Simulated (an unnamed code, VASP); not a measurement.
# Al8As8H2CO in two plane-wave programs, part 2 of 2

One calculation is typed for both programs; each brings its own data sets and cutoff. How far apart do they land?

VASP 6.6.1 and the unnamed code.

So far: The starting structure; VASP: single point, PBE with D3(BJ).

## Step 3: unnamed code: single point, PBE with D3(BJ)

Level of this step: the unnamed code beside VASP: Kohn-Sham DFT, plane waves, PBE with D3(BJ) (unnamed code).

The unnamed code runs on its default PAW (the set named soft_2) files.

The same cell, functional, mesh and smearing now go to the unnamed code, which takes its cutoff from its data sets.

Contents of input.yaml:

```yaml
crystal:
  lattice:
    - [8.0055801339, 0.0, 0.0]
    - [0.0, 5.6608, 0.0]
    - [0.0, 0.0, 25.7658851004]
  atoms:
    - { symbol: Al, position: [0.25, 0.5, 0.30311398] }
    - { symbol: Al, position: [0.75, 0.5, 0.30311398] }
    - { symbol: Al, position: [0.5, 0.0, 0.38079014] }
    - { symbol: Al, position: [0.0, 0.0, 0.38079014] }
    - { symbol: Al, position: [0.752616308, 0.4994340637, 0.4630334174] }
    - { symbol: Al, position: [0.2473796856, 0.4994421583, 0.4630283756] }
    - { symbol: Al, position: [0.9999754034, 0.9586580437, 0.531800701] }
    - { symbol: Al, position: [0.5000658172, 0.9261369108, 0.5214832881] }
    - { symbol: As, position: [0.5, 0.25, 0.30311398] }
    - { symbol: As, position: [0.0, 0.25, 0.30311398] }
    - { symbol: As, position: [0.75, 0.75, 0.38079014] }
    - { symbol: As, position: [0.25, 0.75, 0.38079014] }
    - { symbol: As, position: [0.9999979834, 0.2438303752, 0.4605667193] }
    - { symbol: As, position: [0.5000134188, 0.2508154269, 0.4599605047] }
    - { symbol: As, position: [0.2498829396, 0.7138902017, 0.5464924257] }
    - { symbol: As, position: [0.7501698096, 0.713728835, 0.546532368] }
    - { symbol: C, position: [0.9999597861, 0.0505660364, 0.6417039875] }
    - { symbol: O, position: [0.0001924982, 0.1316451532, 0.5966882215] }
    - { symbol: H, position: [0.9995028153, 0.8581359355, 0.6490153317] }
    - { symbol: H, position: [0.0002637401, 0.1748690424, 0.6747093552] }
hamiltonian:
  xc: pbe
  pseudopotentials: { kind: paw }
  dispersion: d3bj
kpoints:
  mp_grid: { grid: [2, 3, 1] }
scf:
  occupations: { method: gaussian, width: 0.05 }
  n_extra_bands: 9
efield:
  axis: 3
  dipole_correction: true
  ramp_width: 0.04
output:
  forces: true
  eigenvalues: true
```

On the command line:

```sh
$ dft run input.yaml --threads 8 --pin off --max-ram 18432MiB --backend cpu --events-out ev --progress --plain --runs-dir out
```

Numbers of over 12 decimals in the logs are rounded to 6 here.

Output:

```text
scf.n_extra_bands = 9 over 78 filled bands (N_el = 156.0): the run solves 87 bands
Engine: dft, aarch64-unknown-linux-gnu
Pseudopotentials: kind: paw
Pseudopotential: Al, paw, valence charge 3, recommended cutoff 420 eV (normal), Al.paw
Pseudopotential: As, paw, valence charge 15, recommended cutoff 420 eV (normal), As.paw
Pseudopotential: C, paw, valence charge 4, recommended cutoff 420 eV (normal), C.paw
Pseudopotential: O, paw, valence charge 6, recommended cutoff 420 eV (normal), O.paw
Pseudopotential: H, paw, valence charge 1, recommended cutoff 420 eV (normal), H.paw
Functional definition: PBE
  parameter kappa = 0.804
  parameter beta = 0.066725
  exchange = pbe_x(kappa = kappa, mu = beta*pi^2/3)
  correlation = pbe_c(beta = beta)
Crystal: 20 atoms, lattice volume = 1167.658 Å³
Basis set: ecut = 420 eV, 22899 PW (Γ), exchange–correlation on 108×80×360 points (8 copies of the dense FFT grid, shifted against one another)
Bands: 87, of which v1, the nominal top of the filled ones, is band 78 counted from 1 (77 counted from 0)
Symmetry: 1 space group operations
Space group: P1 (ITA 1), of the structure as read, at distance tolerance 1.1e-4 Å
k-points: 4 of 6 (time reversal used)
Non-local potential: Al, projectors of the file, l = 0: 2, l = 1: 2, l = 2: 1
Non-local potential: As, projectors of the file, l = 0: 2, l = 1: 2, l = 2: 3, l = 3: 1
Non-local potential: C, projectors of the file, l = 0: 2, l = 1: 2, l = 2: 1
Non-local potential: O, projectors of the file, l = 0: 2, l = 1: 2, l = 2: 1
Non-local potential: H, projectors of the file, l = 0: 2, l = 1: 1
PAW form: soft (Blöchl's): semilocal exchange-correlation on the pseudo side does not see the compensation charge
PAW one-centre angular grid: Al, 110 points (default); XC on 64 Gauss nodes
PAW one-centre angular grid: As, 590 points (default); XC on 64 Gauss nodes
PAW one-centre angular grid: C, 110 points (default); XC on 64 Gauss nodes
PAW one-centre angular grid: O, 110 points (default); XC on 64 Gauss nodes
PAW one-centre angular grid: H, 110 points (default); XC on 64 Gauss nodes
Initial density: superposition of atomic densities (neutral atoms: chi_scale 0, normalization atom), corrected by the library's trained network
Initial wavefunctions: pseudopotential atomic-orbital guess
Functional: x = pbe(κ = 0.804, μ = 0.219515), c = pbe(β = 0.066725)
SCF iter   1: F=—  HF=-44004.806212 eV  |F-HF|=—  |Δ(HF+E_count)|=         —  Δρ=4.03e-3  dr2=9.28e-1  ethr=1.77e-3  p=0.032 e·Å  D=4.98e-3 V/Å  ΔV_dip=-0.13 eV  dr2_dipole=2.98e-1  V_vac-E_F(+/−)=4.24/4.37 eV  ⟨swp⟩=7.0  Hψ=1432  notcnv=0
efield: sawtooth ramp at fractional position 0.9689 (placed from the atoms, in the widest stretch of the axis that holds none; the zero of the levels goes with the place), width 0.0400; the density the first Hamiltonian is built on has a dipole p = 0.032 e·Å; the dipole correction subtracts the counter field D = 4.98e-3 V/Å, which shifts the + side's vacuum level by -0.13 eV against the − side's; the planar-averaged density in the ramp window peaks in size at 1.1e-5 e/Å³
preconditioner: auto → Resta (q_TF=auto, 1.951 Å⁻¹)  ε∞=2.7  [insulator: Δε(μ)=1.058 eV  Ē_g=7.086 eV  σ=0.050 eV  W_gap=1.00  n_scr=144 (ndim 8)  ℏωp=9.3 eV  f_vac=0.595  D(μ)=0.00/eV (n_scr^D=0)  ε∞_Penn≈2.7  vacuum switching on, ρ_ref=3.6e-3 e/Å³]
SCF iter   2: F=—  HF=-44005.368081 eV  |F-HF|=—  |Δ(HF+E_count)|=   5.62e-1  Δρ=2.48e-2  dr2=4.57e1  ethr=5.95e-4  p=0.495 e·Å  D=7.67e-2 V/Å  ΔV_dip=-1.97 eV  dr2_dipole=1.97e1  V_vac-E_F(+/−)=3.09/5.06 eV  ⟨swp⟩=3.5  Hψ=598  notcnv=0  defer=20  recentre
preconditioner: auto → LDOS  [metal: Δε(μ)=0.019 eV  Ē_g=7.099 eV  σ=0.050 eV  W_gap=0.21  n_scr=144 (ndim 8)  ℏωp=9.3 eV  f_vac=0.594  D(μ)=25.93/eV (n_scr^D=166)  β→1.0]
SCF iter   3: F=—  HF=-44004.759449 eV  |F-HF|=—  |Δ(HF+E_count)|=   6.09e-1  Δρ=3.81e-3  dr2=8.13e-1  ethr=5.95e-4  p=0.079 e·Å  D=1.23e-2 V/Å  ΔV_dip=-0.32 eV  dr2_dipole=2.61e-1  V_vac-E_F(+/−)=4.05/4.36 eV  ⟨swp⟩=3.0  Hψ=590  notcnv=0
SCF iter   4: F=—  HF=-44004.701827 eV  |F-HF|=—  |Δ(HF+E_count)|=   5.76e-2  Δρ=3.36e-3  dr2=6.29e-1  ethr=5.21e-4  p=0.119 e·Å  D=1.84e-2 V/Å  ΔV_dip=-0.47 eV  dr2_dipole=2.05e-1  V_vac-E_F(+/−)=3.92/4.39 eV  ⟨swp⟩=1.0  Hψ=416  notcnv=0  defer=2
SCF iter   5: F=—  HF=-44004.607099 eV  |F-HF|=—  |Δ(HF+E_count)|=   9.47e-2  Δρ=2.51e-3  dr2=3.41e-1  ethr=4.03e-4  p=0.224 e·Å  D=3.47e-2 V/Å  ΔV_dip=-0.89 eV  dr2_dipole=9.93e-2  V_vac-E_F(+/−)=3.69/4.59 eV  ⟨swp⟩=2.0  Hψ=332  notcnv=0  defer=2
SCF iter   6: F=—  HF=-44005.188833 eV  |F-HF|=—  |Δ(HF+E_count)|=   5.82e-1  Δρ=2.44e-2  dr2=3.92e1  ethr=2.18e-4  p=0.510 e·Å  D=7.91e-2 V/Å  ΔV_dip=-2.04 eV  dr2_dipole=1.61e1  V_vac-E_F(+/−)=2.87/4.91 eV  ⟨swp⟩=3.0  Hψ=587  notcnv=0  defer=20  recentre
SCF iter   7: F=—  HF=-44004.571805 eV  |F-HF|=—  |Δ(HF+E_count)|=   6.17e-1  Δρ=7.42e-3  dr2=3.13e0  ethr=2.18e-4  p=0.430 e·Å  D=6.67e-2 V/Å  ΔV_dip=-1.72 eV  dr2_dipole=1.15e0  V_vac-E_F(+/−)=3.12/4.83 eV  ⟨swp⟩=3.5  Hψ=442  notcnv=0  defer=14
SCF iter   8: F=—  HF=-44004.572691 eV  |F-HF|=—  |Δ(HF+E_count)|=   8.86e-4  Δρ=1.91e-3  dr2=2.25e-1  ethr=2.18e-4  p=0.284 e·Å  D=4.40e-2 V/Å  ΔV_dip=-1.13 eV  dr2_dipole=8.82e-2  V_vac-E_F(+/−)=3.47/4.61 eV  ⟨swp⟩=3.2  Hψ=691  notcnv=0  defer=12
SCF iter   9: F=—  HF=-44004.557988 eV  |F-HF|=—  |Δ(HF+E_count)|=   1.47e-2  Δρ=1.56e-3  dr2=1.75e-1  ethr=1.44e-4  p=0.326 e·Å  D=5.05e-2 V/Å  ΔV_dip=-1.30 eV  dr2_dipole=7.61e-2  V_vac-E_F(+/−)=3.32/4.62 eV  ⟨swp⟩=1.2  Hψ=379  notcnv=0  defer=12
SCF iter  10: F=—  HF=-44004.548772 eV  |F-HF|=—  |Δ(HF+E_count)|=   9.22e-3  Δρ=1.26e-3  dr2=1.23e-1  ethr=1.12e-4  p=0.351 e·Å  D=5.45e-2 V/Å  ΔV_dip=-1.40 eV  dr2_dipole=5.42e-2  V_vac-E_F(+/−)=3.25/4.66 eV  ⟨swp⟩=1.0  Hψ=334  notcnv=0  defer=12
[...]
SCF iter  12: F=—  HF=-44004.543564 eV  |F-HF|=—  |Δ(HF+E_count)|=   2.63e-3  Δρ=1.10e-3  dr2=8.84e-2  ethr=6.79e-5  p=0.364 e·Å  D=5.64e-2 V/Å  ΔV_dip=-1.45 eV  dr2_dipole=3.80e-2  V_vac-E_F(+/−)=3.24/4.69 eV  ⟨swp⟩=1.0  Hψ=331  notcnv=0  defer=12
SCF iter  13: F=—  HF=-44004.540586 eV  |F-HF|=—  |Δ(HF+E_count)|=   2.98e-3  Δρ=9.94e-4  dr2=6.84e-2  ethr=5.67e-5  p=0.372 e·Å  D=5.76e-2 V/Å  ΔV_dip=-1.48 eV  dr2_dipole=2.90e-2  V_vac-E_F(+/−)=3.22/4.71 eV  ⟨swp⟩=1.0  Hψ=331  notcnv=0  defer=12
SCF iter  14: F=—  HF=-44004.536944 eV  |F-HF|=—  |Δ(HF+E_count)|=   3.64e-3  Δρ=7.88e-4  dr2=4.04e-2  ethr=4.38e-5  p=0.382 e·Å  D=5.92e-2 V/Å  ΔV_dip=-1.52 eV  dr2_dipole=1.62e-2  V_vac-E_F(+/−)=3.22/4.74 eV  ⟨swp⟩=1.0  Hψ=331  notcnv=0  defer=12
SCF iter  15: F=—  HF=-44004.533882 eV  |F-HF|=—  |Δ(HF+E_count)|=   3.06e-3  Δρ=6.92e-5  dr2=2.42e-4  ethr=2.59e-5  p=0.402 e·Å  D=6.22e-2 V/Å  ΔV_dip=-1.60 eV  dr2_dipole=5.82e-5  V_vac-E_F(+/−)=3.17/4.78 eV  ⟨swp⟩=1.2  Hψ=376  notcnv=0  defer=12
SCF iter  16: F=—  HF=-44004.533909 eV  |F-HF|=—  |Δ(HF+E_count)|=   2.71e-5  Δρ=2.57e-5  dr2=2.06e-5  ethr=1.55e-7  p=0.402 e·Å  D=6.23e-2 V/Å  ΔV_dip=-1.60 eV  dr2_dipole=5.05e-7  V_vac-E_F(+/−)=3.17/4.78 eV  ⟨swp⟩=2.0  Hψ=484  notcnv=0  defer=14
SCF iter  17: F=—  HF=-44004.533944 eV  |F-HF|=—  |Δ(HF+E_count)|=   3.44e-5  Δρ=4.16e-5  dr2=1.19e-4  ethr=1.32e-8  p=0.401 e·Å  D=6.22e-2 V/Å  ΔV_dip=-1.60 eV  dr2_dipole=4.66e-5  V_vac-E_F(+/−)=3.18/4.78 eV  ⟨swp⟩=2.0  Hψ=467  notcnv=0  defer=14
SCF iter  18: F=—  HF=-44004.533940 eV  |F-HF|=—  |Δ(HF+E_count)|=   3.98e-6  Δρ=1.28e-5  dr2=1.16e-5  ethr=1.32e-8  p=0.402 e·Å  D=6.23e-2 V/Å  ΔV_dip=-1.61 eV  dr2_dipole=4.64e-6  V_vac-E_F(+/−)=3.17/4.78 eV  ⟨swp⟩=2.0  Hψ=418  notcnv=0  defer=14
SCF iter  19: F=—  HF=-44004.533939 eV  |F-HF|=—  |Δ(HF+E_count)|=   4.47e-7  Δρ=3.99e-6  dr2=1.03e-6  ethr=7.43e-9  p=0.402 e·Å  D=6.23e-2 V/Å  ΔV_dip=-1.60 eV  dr2_dipole=3.89e-7  V_vac-E_F(+/−)=3.17/4.78 eV  ⟨swp⟩=1.0  Hψ=333  notcnv=0  defer=14
SCF iter  20: F=—  HF=-44004.533939 eV  |F-HF|=—  |Δ(HF+E_count)|=   3.50e-8  Δρ=2.02e-6  dr2=2.91e-7  ethr=6.58e-10  p=0.402 e·Å  D=6.23e-2 V/Å  ΔV_dip=-1.60 eV  dr2_dipole=1.29e-7  V_vac-E_F(+/−)=3.17/4.78 eV  ⟨swp⟩=1.0  Hψ=333  notcnv=0  defer=14
SCF iter  21: F=-44004.533939 eV  HF=-44004.533939 eV  |F-HF|=1.04e-8  |Δ(HF+E_count)|=   8.21e-9  Δρ=4.30e-7  dr2=5.84e-9  ethr=6.41e-11  p=0.402 e·Å  D=6.23e-2 V/Å  ΔV_dip=-1.60 eV  dr2_dipole=8.44e-10  V_vac-E_F(+/−)=3.17/4.78 eV  ⟨swp⟩=15.0  Hψ=1412  notcnv=0
SCF 1 converged in 21 iterations: F = -44004.533939 eV  dr2 = 5.84e-9
  greatest PAW one-centre occupation: 0.999 electrons in one spin orbital (limit 2), on the As atom at site 14 (counted from 0), in its partial waves of l = 2
SCF converged after 21 iterations
Free energy (F): -44004.533939 eV
Harris-Foulkes:  -44004.533939 eV  (|F-HF|=1.04e-8)
Internal energy: -44004.529092 eV  (E = F + TS)
E sigma→0 (E₀):  -44004.531516 eV
Entropy (-TS):   -0.004848 eV (-0.242 meV/atom)
Fermi energy:    -0.512235 eV
Dipole field:    D = 0.062249 V/Å  (p = 0.401686 e·Å, saw-weighted, corrected)
Work function:   Φ+ = 3.1745 eV   Φ− = 4.7784 eV
Levels:          The Fermi level and band energies are counted from a zero that moves with the ramp; work functions are not
--- Per-component energies (eV) ---
  E_band       = -3241.031342
  E_kinetic    = 1289.423480
  E_local      = -106056.283849  (includes V_loc(G=0)·N_el)
  E_nonlocal   = -5201.509340
  E_hartree    = 52981.872521
  E_xc         = -1081.922632
  E_vxc        = -1029.489462  (∫ρ·V_xc dr)
  E_paw        = -18680.523936  (= ΣΔE_a)
  E_vpaw       = 1780.155109  (= ΣTr[D̂ρ^β])
  E_aug_tail   = -0.000178  (compensation charges beyond the density's cutoff)
  E_efield     = 0.012502  (sawtooth field / dipole correction)
  E_vefield    = 12.916670  (∫n·V_field dr)
  E_ewald      = 32748.205935
  E_disp       = -3.803595  (pairwise vdW)
  E_smearing   = -0.004848  (= −TS)
  E_closure    = 0.000000  (closes the sum)
  Σ components = -44004.533939   (vs F -44004.533939, Δ=0.00e0)
--- Forces (eV/Å), atoms counted from 1 ---
  atom   1  Al    -0.01264801    -1.05911185     1.34295561
  atom   2  Al     0.01263231    -1.05911056     1.34300311
  atom   3  Al     0.00011984     0.40638877     0.20282994
  atom   4  Al    -0.00010610     0.41437180     0.25514772
  atom   5  Al    -0.00906815     0.01945823    -0.01261931
  atom   6  Al     0.01028849     0.01809210    -0.01355112
  atom   7  Al    -0.00020995    -0.05996065    -0.13968346
  atom   8  Al     0.00078554    -0.04048784    -0.10410251
  atom   9  As     0.00000942     0.32762678    -1.24416643
  atom  10  As    -0.00008335     0.33165357    -1.24402585
  atom  11  As    -0.00246452     0.25377021    -0.05124834
  atom  12  As     0.00251256     0.25381131    -0.05208182
  atom  13  As    -0.00004592     0.00985952    -0.02405378
  atom  14  As    -0.00079879    -0.01970548    -0.01090310
  atom  15  As     0.00052107     0.05434245    -0.08039092
  atom  16  As    -0.00142408     0.05513814    -0.08295102
  atom  17  C      0.00119366     0.09872994    -0.33653362
  atom  18  O     -0.00018022    -0.04614042     0.41427356
  atom  19  H     -0.00060107     0.08938551    -0.06468223
  atom  20  H     -0.00043270    -0.04811724    -0.09722701
  max |Σ_I F_I| component: 1.06e-5 eV/Å
--- Band table (eV) ---
  k-point 0: bands = [... 74 lower, -0.9455, -0.6889, -0.6305, -0.6007, -0.4212, 0.4562, 0.4726, 0.7817, ... 5 higher]
  k-point 1: bands = [... 74 lower, -1.2027, -1.0430, -0.6651, -0.6083, -0.3774, 0.4859, 0.6566, 1.3787, ... 5 higher]
  k-point 2: bands = [... 74 lower, -1.4081, -1.3308, -0.7444, -0.7351, -0.4638, 0.7157, 0.7534, 1.4881, ... 5 higher]
  k-point 3: bands = [... 74 lower, -1.2774, -1.1855, -0.5969, -0.5776, -0.4094, 0.6224, 0.6319, 1.6254, ... 5 higher]
```

Run time: 9.9 s. Hardware: 8 threads of Arm Neoverse V1, shared host; peak memory 2 GiB.

Reading the cycles: dr2 is the Hartree energy of the density residual (eV), the measure of convergence; HF is the Harris–Foulkes estimate of the energy, which meets the free energy F at convergence.

## Step 4: Comparison

Known differences besides the potentials themselves: the data sets hold 156 valence electrons in the unnamed code (default PAW (the set named soft_2) files) and 76 in VASP; the cutoff is 420 eV in the unnamed code and 400 eV in VASP (PREC = Normal, projectors in real space); VASP leaves aspherical gradient terms in its spheres out (LASPH is not set), the unnamed code keeps them. Total energies have different zeros and are not compared.

The two programs side by side:

```csv
quantity,unnamed code,VASP,difference
gap on the k mesh (eV),0.114,0.111,+0.003
```

Forces on 9 of the 20 atoms, those with the largest forces and the largest differences (eV/Å; atoms numbered as in POSCAR):

```csv
atom,"unnamed code x, y, z","VASP x, y, z"
Al1,"-0.013, -1.059, 1.343","-0.012, -1.049, 1.324"
Al2,"0.013, -1.059, 1.343","0.012, -1.049, 1.324"
Al3,"0.000, 0.406, 0.203","0.000, 0.404, 0.205"
Al4,"0.000, 0.414, 0.255","0.000, 0.413, 0.258"
Al7,"0.000, -0.060, -0.140","0.000, -0.017, -0.110"
As9,"0.000, 0.328, -1.244","0.000, 0.318, -1.249"
As10,"0.000, 0.332, -1.244","0.000, 0.324, -1.248"
C17,"0.001, 0.099, -0.337","0.001, -0.012, 0.001"
O18,"0.000, -0.046, 0.414","0.000, 0.062, 0.007"
```

The forces differ by 72 meV/Å r.m.s., which is 18.1 % of the r.m.s. force of 0.40 eV/Å (both taken over all components). A gap on the mesh is an upper bound, since the band edges may lie between its points.

## Step 5: What the set-up changes

Further runs change the set-up of one program: the unnamed code's method, potentials or start, or VASP's data sets, cutoff or form of LDA. The table gives the unnamed code less VASP for each quantity, since a change that brings one quantity closer may part another.

```csv
run,r.m.s. force difference (meV/Å),gap on the k mesh (eV)
as above,72,0.0033
The unnamed code's larger PAW set (cutoff 1050 eV),74,0.0041
norm-conserving potentials (cutoff 1240 eV),75,0.0022
```

Wall times of the further runs, in the table's order: the unnamed code 42 s and the unnamed code 35 s, on 8 threads of Arm Neoverse V1, shared host.

## Step 6: Outcome

* r.m.s. force difference (single point, PBE with D3(BJ)): 18 % of the r.m.s. force

**Reading.** The r.m.s. force difference is 18 % of the r.m.s. force (single point, PBE with D3(BJ)), beyond the 3 % picked in this series as the mark of a large difference. Single point, PBE with D3(BJ), norm-conserving potentials (cutoff 1240 eV): the difference in gap on the k mesh goes from 0.0033 to 0.0022 eV. How closely two codes agree says nothing of how well the functional describes the real material.

[Lines on the potential files, build, host, timing and source positions are cut from VASP's logs without a mark.]

[Logs are printed without paths, hosts, clocks, repeated set-up lines and the standing remarks that a program may print on its own settings, such as how far it seeks lower states.]

[Hosts, paths, dates, database ids (printed as entryN), source tags and the programs' standing remarks are cut or masked in the printed files.]
